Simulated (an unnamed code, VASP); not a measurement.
# CoSi2 in two plane-wave programs, part 2 of 2

Aim: how closely do two programs agree when they are given the same cell, functional and k mesh? The structure shown is the start of the unnamed-code relaxation below; VASP solves that cell, so the two are compared at the walk's first step.

VASP 6.6.1 and the unnamed code.

So far. Step 4 (Differences): The forces differ by 0.3 meV/Å r.m.s., which is 0.6 % of the r.m.s. force of 0.056 eV/Å (both taken over all components).

## 6. VASP: single point, PBEsol, start cell, pair 2

Level of this step: PBEsol, no spin polarisation; plane waves and PAW (Si, Co) (VASP).

The same cell, functional, mesh and smearing now go to VASP, with its own data sets.

File INCAR:

```
SYSTEM = CoSi2
PREC = Accurate
ENCUT = 520
EDIFF = 1E-06
NELM = 120
ISMEAR = 1
SIGMA = 0.2
LREAL = .FALSE.
ALGO = Normal
GGA = PS
NBANDS = 14
LASPH = .TRUE.
LORBIT = 11
LWAVE = .FALSE.
LCHARG = .FALSE.
ISIF = 2
GGA_COMPAT = .FALSE.
KPAR = 2
```

File POSCAR:

```
CoSi2
1.0
   -0.0277750000      2.6309250000      2.6717840000
    2.6309250000     -0.0277750000      2.6717840000
    2.6031500000      2.6031500000      0.0000000000
Si Co
2 1
Direct
    0.2517040113      0.2517040113      0.2482959887
    0.7482959888      0.7482959888      0.7517040113
    0.0000000000      0.0000000000      0.0000000000
```

File KPOINTS:

```
Automatic mesh
0
Gamma
16 16 16
0 0 0
```

The projector-augmented-wave data sets are Si and Co (PBE family, release 64).

On the command line:

```bash
> mpirun -np 2 vasp_std
```

Numbers of over 12 decimals in the logs are rounded to 6 here.

The program printed:

```text
[banner, memory and clock lines left out]
running    2 mpi-ranks, on    1 nodes
[...]
[... a notice as in an earlier step ...]

 LDA part: xc-table for (Slater+PW92), standard interpolation
 POSCAR, INCAR and KPOINTS ok, starting setup
[...]
entering main loop
       N       E                     dE             d eps       ncg     rms          rms(c)
DAV:   1     0.648377833096E+02    0.64838E+02   -0.69675E+03 17476   0.117E+03
DAV:   2    -0.188181847469E+02   -0.83656E+02   -0.76169E+02 18102   0.227E+02
DAV:   3    -0.225262501114E+02   -0.37081E+01   -0.36063E+01 22978   0.544E+01
DAV:   4    -0.225983169289E+02   -0.72067E-01   -0.71980E-01 20332   0.718E+00
[...]
DAV:  12    -0.209696415845E+02   -0.95408E-05   -0.33735E-05 20270   0.476E-02    0.201E-02
DAV:  13    -0.209696402755E+02    0.13090E-05   -0.28942E-06 21818   0.244E-02    0.574E-03
DAV:  14    -0.209696402968E+02   -0.21288E-07   -0.67766E-07 12332   0.116E-02
   1 F= -.20969640E+02 E0= -.20969830E+02  d E =0.570260E-03
```

Parts of OUTCAR (step 6):

```text
  Total        0.7434521      0.7434521      0.4049968      0.6086046      0.0000000      0.0000000
  in kB       32.2079949     32.2079949     17.5453609     26.3661033      0.0000000      0.0000000
  external PRESSURE =      27.3204502 kB  Pullay stress =       0.0000000 kB

 POSITION                                       TOTAL-FORCE (eV/Angst)
 -----------------------------------------------------------------------------------
      1.30157      1.30157      1.34500         0.000000      0.000000      0.106626
      3.90473      3.90473      3.99857        -0.000000     -0.000000     -0.106626
      0.00000      0.00000      0.00000         0.000000      0.000000     -0.000000
 -----------------------------------------------------------------------------------
    total drift:                                0.000000      0.000000      0.000000

  FREE ENERGIE OF THE ION-ELECTRON SYSTEM (eV)
  ---------------------------------------------------
  free  energy   TOTEN  =       -20.9696402968 eV

  energy  without entropy=      -20.9702105565  energy(sigma->0) =      -20.96983038

[... 1 part as in an earlier step ...]

[... 2 further parts left out ...]
[key lines of the parts left out:]
E-fermi :  10.4979
```

The run ends at a pressure of 2.73 GPa, with forces up to 0.11 eV/Å.

## 7. Side by side

What differs besides the data sets and the points named for the pairs above, as far as they apply: the data sets hold 25 valence electrons in the unnamed code (on its PAW soft_1 files) and 17 in VASP. Total energies have different zeros and are not compared.

Forces (eV/Å; atoms numbered as in POSCAR):

| atom | unnamed code x, y, z | VASP x, y, z |
| --- | --- | --- |
| Si1 | 0.000, 0.000, 0.106 | 0.000, 0.000, 0.107 |
| Si2 | 0.000, 0.000, -0.106 | 0.000, 0.000, -0.107 |
| Co3 | 0.000, 0.000, 0.000 | 0.000, 0.000, 0.000 |

The forces differ by 0.2 meV/Å r.m.s., which is 0.4 % of the r.m.s. force of 0.050 eV/Å (both taken over all components).

## 8. The unnamed code: relaxation, PBEsol

The two programs are compared at the cell with which this relaxation starts, whose forces are those of its first step. The cell compared in this pair holds 36.88 Å³, against 36.98 Å³ for the pair before.

The structure compared here is the start of the unnamed-code relaxation; VASP solves that cell, so the two are compared at the walk's first step.

File input.yaml:

```yaml
crystal:
  lattice:
    - [-0.0425939559, 2.6191807282, 2.6885279193]
    - [2.6191807282, -0.0425939559, 2.6885279193]
    - [2.5765867723, 2.5765867723, 0.0]
  atoms:
    - { symbol: Si, position: [0.2536295252, 0.2536295252, 0.2463704748] }
    - { symbol: Si, position: [0.7463704748, 0.7463704748, 0.7536295252] }
    - { symbol: Co, position: [0.0, 0.0, 0.0] }
  conventional_axes: [[0, 0, 1], [1, -1, 0], [1, 1, -1]]
kpoints:
  mp_grid: { grid: [16, 16, 16] }
hamiltonian:
  xc: pbesol
  pseudopotentials: { kind: paw, paw: { folder: soft_1 }, xc_functional: pbe }
scf:
  occupations: { method: methfessel_paxton, width: 0.2 }
output:
  forces: true
  stress: true
  eigenvalues: true
relax:
  adjacent_minimum: "off"
  f_tol: 0.001
  max_steps: 60
  cell: { stress_tol: 0.01, fix: [a, angles] }
```

On the command line:

```bash
> dft run input.yaml --threads 4 --pin off --max-ram 10240MiB --backend cpu --events-out ev --progress --plain --runs-dir out
```

The program printed:

```text
[...]
Crystal: 3 atoms, lattice volume = 36.877 Å³
Basis set: ecut = 420 eV, 713 PW (Γ), exchange–correlation on 54×54×50 points (8 copies of the dense FFT grid, shifted against one another)
Bands: 17, of which v1, the nominal top of the filled ones, is band 13 counted from 1 (12 counted from 0)
Symmetry: 8 space group operations
[...]
k-points: 621 of 4096
[...]
--- Relaxed structure (5 steps of the walk, 5 accepted, 1 SCFs on fresh bases) ---
[...]
cell:  # Å, volume = 37.1748 Å³
    - [-0.044607, 2.621193, 2.706118]
    - [2.621193, -0.044607, 2.706118]
    - [2.5765867723, 2.5765867723, -1.3922916209706019e-18]
  atoms:
    - { symbol: Si, position: [0.255757, 0.255757, 0.244243] }
    - { symbol: Si, position: [0.744243, 0.744243, 0.755757] }
    - { symbol: Co, position: [0, 0, 0] }
[key lines of the parts left out:]
SCF converged after 6 iterations
Free energy (F): -6337.702111 eV
Fermi energy:    13.300068 eV
P = ⅓ Tr σ = 1.7043 GPa (17.043 kbar)
```

Run time: 72 s. Hardware: 4 threads of Intel Xeon at 2.50GHz (Skylake/Cascade Lake), shared host; peak memory 0.69 GiB.

## 9. VASP: single point, PBEsol, start cell, pair 3

The same cell, functional, mesh and smearing now go to VASP, with its own data sets.

INCAR is that of step 6.

File POSCAR:

```
CoSi2
1.0
   -0.0425940000      2.6191810000      2.6885280000
    2.6191810000     -0.0425940000      2.6885280000
    2.5765870000      2.5765870000      0.0000000000
Si Co
2 1
Direct
    0.2536294954      0.2536294954      0.2463705046
    0.7463705046      0.7463705046      0.7536294954
    0.0000000000      0.0000000000      0.0000000000
```

KPOINTS is that of step 6.

On the command line:

```bash
> mpirun -np 2 vasp_std
```

The program printed:

```text
[... set-up lines as in an earlier step ...]
 entering main loop
       N       E                     dE             d eps       ncg     rms          rms(c)
DAV:   1     0.653659335601E+02    0.65366E+02   -0.69511E+03 17452   0.117E+03
DAV:   2    -0.187949602437E+02   -0.84161E+02   -0.76530E+02 18114   0.229E+02
DAV:   3    -0.225163865439E+02   -0.37214E+01   -0.36253E+01 22904   0.546E+01
DAV:   4    -0.225893705234E+02   -0.72984E-01   -0.72889E-01 20676   0.723E+00
[...]
DAV:  12    -0.209586943445E+02   -0.93304E-05   -0.34371E-05 20420   0.480E-02    0.198E-02
DAV:  13    -0.209586931274E+02    0.12171E-05   -0.27641E-06 21730   0.242E-02    0.587E-03
DAV:  14    -0.209586931585E+02   -0.31069E-07   -0.70042E-07 12198   0.112E-02
   1 F= -.20958693E+02 E0= -.20958826E+02  d E =0.398240E-03
```

Hardware: 2 MPI ranks of Intel Xeon Platinum 8375C at 2.90GHz (Ice Lake), shared host.

OUTCAR, selected parts (step 9):

```text
  Total        0.9458681      0.9458681      0.4245769      0.7944270      0.0000000      0.0000000
  in kB       41.0941912     41.0941912     18.4461702     34.5146810      0.0000000      0.0000000
  external PRESSURE =      33.5448509 kB  Pullay stress =       0.0000000 kB

 POSITION                                       TOTAL-FORCE (eV/Angst)
 -----------------------------------------------------------------------------------
      1.28829      1.28829      1.36378         0.000000      0.000000      0.113642
      3.86488      3.86488      4.01328        -0.000000     -0.000000     -0.113642
      0.00000      0.00000      0.00000         0.000000      0.000000     -0.000000
 -----------------------------------------------------------------------------------
    total drift:                                0.000000     -0.000000     -0.000000

  FREE ENERGIE OF THE ION-ELECTRON SYSTEM (eV)
  ---------------------------------------------------
  free  energy   TOTEN  =       -20.9586931585 eV

  energy  without entropy=      -20.9590913987  energy(sigma->0) =      -20.95882591

[... 1 part as in an earlier step ...]

[... 2 further parts left out ...]
[key lines of the parts left out:]
E-fermi :  10.5442
```

The run ends at a pressure of 3.35 GPa, with forces up to 0.11 eV/Å.

## 10. Side by side

What differs besides the data sets and the points named for the pairs above, as far as they apply: the data sets hold 25 valence electrons in the unnamed code (on its PAW soft_1 files) and 17 in VASP. Total energies have different zeros and are not compared.

Forces (eV/Å; atoms numbered as in POSCAR):

| atom | unnamed code x, y, z | VASP x, y, z |
| --- | --- | --- |
| Si1 | 0.000, 0.000, 0.113 | 0.000, 0.000, 0.114 |
| Si2 | 0.000, 0.000, -0.113 | 0.000, 0.000, -0.114 |
| Co3 | 0.000, 0.000, 0.000 | 0.000, 0.000, 0.000 |

The forces differ by 0.3 meV/Å r.m.s., which is 0.5 % of the r.m.s. force of 0.054 eV/Å (both taken over all components).

## 11. Summary of results

| Item | Value |
| --- | --- |
| r.m.s. force difference (single point, PBEsol, start cell, pair 1) | 0.33 meV/Å |
| r.m.s. force difference (single point, PBEsol, start cell, pair 2) | 0.18 meV/Å |
| r.m.s. force difference (single point, PBEsol, start cell, pair 3) | 0.27 meV/Å |

In words: The r.m.s. force difference is 0.33 meV/Å (single point, PBEsol, start cell, pair 1), within the 12 meV/Å picked in this series as the mark of a large difference. The data sets hold unlike numbers of valence electrons (25 in the unnamed code and 17 in VASP), so part of the differences may come from the potentials. 9 further pairs of this series are not shown here. How closely two codes agree says nothing of how well the functional describes the real material.

[Lines on the potential files, build, host, timing and source positions are cut from VASP's logs without a mark.]

[Logs are printed without paths, hosts, clocks, repeated set-up lines and the standing remarks that a program may print on its own settings, such as how far it seeks lower states.]

[Hosts, paths, dates, database ids (printed as entryN), source tags and the programs' standing remarks are cut or masked in the printed files.]

[VASP runs that did not converge can be left out without a line of their own.]
